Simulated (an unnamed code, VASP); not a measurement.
# Cross-check of Cu2O (Cuprite) between VASP and the unnamed code, part 2 of 2

Aim: how closely do two programs agree when they are given the same cell, functional and k mesh?  The cell comes out of the VASP series on this material, whose earlier steps may have relaxed, scaled or displaced it; both programs get it as it stands.

VASP 6.6.1 and the unnamed code.

So far. Step 4 (Side by side): The walks stopped with -0.02 GPa left in the unnamed code and -0.07 GPa in VASP; each walk ends within a tolerance, so the volume difference is uncertain by about these residues over the bulk modulus, most in soft cells.

## Step 5: unnamed code: zone-centre phonons, PBEsol

Level of this step: the unnamed code beside VASP: Kohn-Sham DFT, plane waves, PBEsol (unnamed code).

Second derivatives magnify differences that forces hide, and they need a tight electronic threshold.

The cell comes out of the VASP series on this material, whose earlier steps may have relaxed, scaled or displaced it; both programs get it as it stands.

Input file input.yaml:

```yaml
crystal:
  lattice:
    - [4.2328119204, 0.0, 0.0]
    - [0.0, 4.2328119204, 0.0]
    - [0.0, 0.0, 4.2328119204]
  atoms:
    - { symbol: Cu, position: [0.25, 0.25, 0.25] }
    - { symbol: Cu, position: [0.25, 0.75, 0.75] }
    - { symbol: Cu, position: [0.75, 0.75, 0.25] }
    - { symbol: Cu, position: [0.75, 0.25, 0.75] }
    - { symbol: O, position: [0.0, 0.0, 0.0] }
    - { symbol: O, position: [0.5, 0.5, 0.5] }
hamiltonian:
  xc: pbesol
  pseudopotentials: { kind: paw }
kpoints:
  mp_grid: { grid: [5, 5, 5] }
scf:
  occupations: { method: fixed }
phonons:
  method: dfpt
  qpoints: [[0, 0, 0]]
```

Started as:

```bash
dft run input.yaml --threads 4 --pin off --max-ram 9216MiB --backend cpu --events-out ev --progress --plain --runs-dir out
```

Numbers of over 12 decimals in the logs are rounded to 6 here.

Log:

```text
[...]
Crystal: 6 atoms, lattice volume = 75.838 Å³
Basis set: ecut = 420 eV, 1503 PW (Γ), exchange–correlation on 60×60×60 points (8 copies of the dense FFT grid, shifted against one another)
Bands: 53, of which v1, the nominal top of the filled ones, is band 44 counted from 1 (43 counted from 0)
Symmetry: 48 space group operations
k-points: 39 of 125 (irreducible under 2 space group operations, time reversal used)
[...]
non-analytic LO–TO correction: not included (Born effective charges unavailable; polar crystals: no LO–TO splitting at Γ)
--- Phonons (arbitrary-q DFPT): 1 explicit q-point ---
  q = [0, 0, 0] (of the zone-centre solve; hermiticity 5.49e-7, symmetrization 1.21e-7): -0.00 0.00 0.00 68.61 68.61 68.61 83.44 83.44 146.62 146.62 146.62 354.38 525.73 525.73 525.73 643.22 643.22 643.22
  sum rule: each row above includes the acoustic sum rule's correction from the zone centre's row sums; it moved no ω² by more than (0.40 cm⁻¹)²
[key lines of the parts left out:]
SCF converged after 12 iterations
Free energy (F): -27473.939774 eV
Fermi energy:    11.167949 eV
```

It took 22 s on 4 threads of Arm Neoverse V1, shared host; peak memory 0.82 GiB; 78 s of CPU time.

## Step 6: VASP: zone-centre phonons, PBEsol

The same cell, functional and mesh now go to VASP, with its own data sets and cutoff.

Input file INCAR:

```
SYSTEM = Cu2O
PREC = Accurate
ENCUT = 520
EDIFF = 1E-08
NELM = 100
ISMEAR = 0
SIGMA = 0.05
LREAL = .FALSE.
ALGO = Normal
GGA = PS
NBANDS = 34
LASPH = .TRUE.
LORBIT = 11
LWAVE = .FALSE.
LCHARG = .FALSE.
KPAR = 4
IBRION = 8
ISIF = 2
```

Input file POSCAR:

```
Cu2O
1.0
    4.2328119204      0.0000000000      0.0000000000
    0.0000000000      4.2328119204      0.0000000000
    0.0000000000      0.0000000000      4.2328119204
Cu O
4 2
Direct
    0.2500000000      0.2500000000      0.2500000000
    0.2500000000      0.7500000000      0.7500000000
    0.7500000000      0.7500000000      0.2500000000
    0.7500000000      0.2500000000      0.7500000000
    0.0000000000      0.0000000000      0.0000000000
    0.5000000000      0.5000000000      0.5000000000
```

Input file KPOINTS:

```
Automatic mesh
0
Gamma
5 5 5
0 0 0
```

Potentials, in the order of the species: Cu and O (PBE family, release 64).

Started as:

```bash
mpirun -np 4 vasp_std
```

Log:

```text
[banner, memory and clock lines left out]
running    4 mpi-ranks, on    1 nodes
[...]
[... a notice as in an earlier step ...]

 LDA part: xc-table for (Slater+PW92), standard interpolation
 POSCAR, INCAR and KPOINTS ok, starting setup
[...]
entering main loop
       N       E                     dE             d eps       ncg     rms          rms(c)
[... 13 cycles as in an earlier step ...]
DAV:  14    -0.299633283778E+02    0.32307E-05   -0.21332E-05   958   0.997E-02    0.453E-03
DAV:  15    -0.299633281442E+02    0.23361E-06   -0.11413E-06  1016   0.160E-02    0.231E-03
DAV:  16    -0.299633281194E+02    0.24862E-07   -0.45369E-07   956   0.499E-03    0.236E-04
DAV:  17    -0.299633281275E+02   -0.81645E-08   -0.36943E-08   618   0.180E-03
   1 F= -.29963328E+02 E0= -.29963328E+02  d E =-.382160E-11
 Linear response reoptimize wavefunctions to high precision
DAV:   1    -0.299633281442E+02   -0.16692E-07   -0.20744E-09   432   0.574E-04
DAV:   2    -0.299633281445E+02   -0.25830E-09   -0.18098E-09   416   0.427E-04
[...]
RMM:  12    -0.243926570784E+00   -0.56824E-10    0.15197E-07  3876   0.437E-04    0.346E-05
RMM:  13    -0.243926443539E+00    0.12724E-06    0.11989E-07  4600   0.399E-04    0.653E-06
RMM:  14    -0.243926438563E+00    0.49762E-08    0.50033E-08  4477   0.365E-04    0.417E-06
 first order change of Fermi-energy  -0.11239E-03
 force on displaced ion       1 direction 1 : -10.079  -8.391  -8.391
 Linear response progress:
  Degree of freedom:   2/  2
       N       E                     dE             d eps       ncg     rms          rms(c)
RMM:   1    -0.374378661537E+00   -0.37438E+00    0.42937E-01  3908   0.494E+00
RMM:   2    -0.361980119787E+00    0.12399E-01   -0.23216E-02  2117   0.182E+00    0.143E-01
RMM:   3    -0.364124463942E+00   -0.21443E-02   -0.91312E-03  2594   0.606E-01    0.745E-02
RMM:   4    -0.364609038198E+00   -0.48457E-03   -0.99122E-04  2283   0.334E-01    0.828E-02
[...]
RMM:  12    -0.365290708121E+00    0.98063E-07    0.46939E-08  2787   0.820E-04    0.539E-05
RMM:  13    -0.365290797023E+00   -0.88902E-07   -0.17388E-08  3141   0.762E-04    0.173E-05
RMM:  14    -0.365290787530E+00    0.94929E-08    0.93431E-08  3174   0.699E-04    0.163E-05
 first order change of Fermi-energy   0.28828E-04
 force on displaced ion       5 direction 1 : -17.987  -0.000   0.000
 Linear response finished
```

OUTCAR, selected parts (step 6):

```text
  Total       -0.0207510     -0.0207510     -0.0207510     -0.0000000     -0.0000000      0.0000000
  in kB       -0.4383929     -0.4383929     -0.4383929     -0.0000000     -0.0000000      0.0000000
  external PRESSURE =      -0.4383929 kB  Pullay stress =       0.0000000 kB

 POSITION                                       TOTAL-FORCE (eV/Angst)
 -----------------------------------------------------------------------------------
      1.05820      1.05820      1.05820         0.000000     -0.000000      0.000000
      1.05820      3.17461      3.17461         0.000000     -0.000000     -0.000000
      3.17461      3.17461      1.05820        -0.000000      0.000000     -0.000000
      3.17461      1.05820      3.17461         0.000000     -0.000000     -0.000000
      0.00000      0.00000      0.00000         0.000000      0.000000      0.000000
      2.11641      2.11641      2.11641         0.000000      0.000000      0.000000
 -----------------------------------------------------------------------------------
    total drift:                               -0.000000      0.000000      0.000000

[... 2 parts as in an earlier step ...]
```

## Step 7: Differences

Compared:

```
            quantity  unnamed  VASP  difference
  mode 4 to 6 (cm⁻¹)    68.6   70.5     -2.73 %
  mode 7 to 8 (cm⁻¹)    83.4   85.5     -2.39 %
 mode 9 to 11 (cm⁻¹)   146.6  145.9     +0.48 %
      mode 12 (cm⁻¹)   354.4  361.8     -2.04 %
mode 13 to 15 (cm⁻¹)   525.7  532.1     -1.19 %
mode 16 to 18 (cm⁻¹)   643.2  652.7     -1.46 %
```

## Step 8: Results

```
difference in volume (relaxation of cell and atoms, PBEsol) : -0.67 %
difference in mode 4 to 6 (zone-centre phonons, PBEsol)     : -2.7 %
```

In words: The difference in mode 4 to 6 is -2.7 % (zone-centre phonons, PBEsol), within the 3 % picked in this series as the mark of a large difference. How closely two codes agree says nothing of how well the functional describes the real material.

[Lines on the potential files, build, host, timing and source positions are cut from VASP's logs without a mark.]

[Logs are printed without paths, hosts, clocks, repeated set-up lines and the standing remarks that a program may print on its own settings, such as how far it seeks lower states.]

[Hosts, paths, dates, database ids (printed as entryN), source tags and the programs' standing remarks are cut or masked in the printed files.]
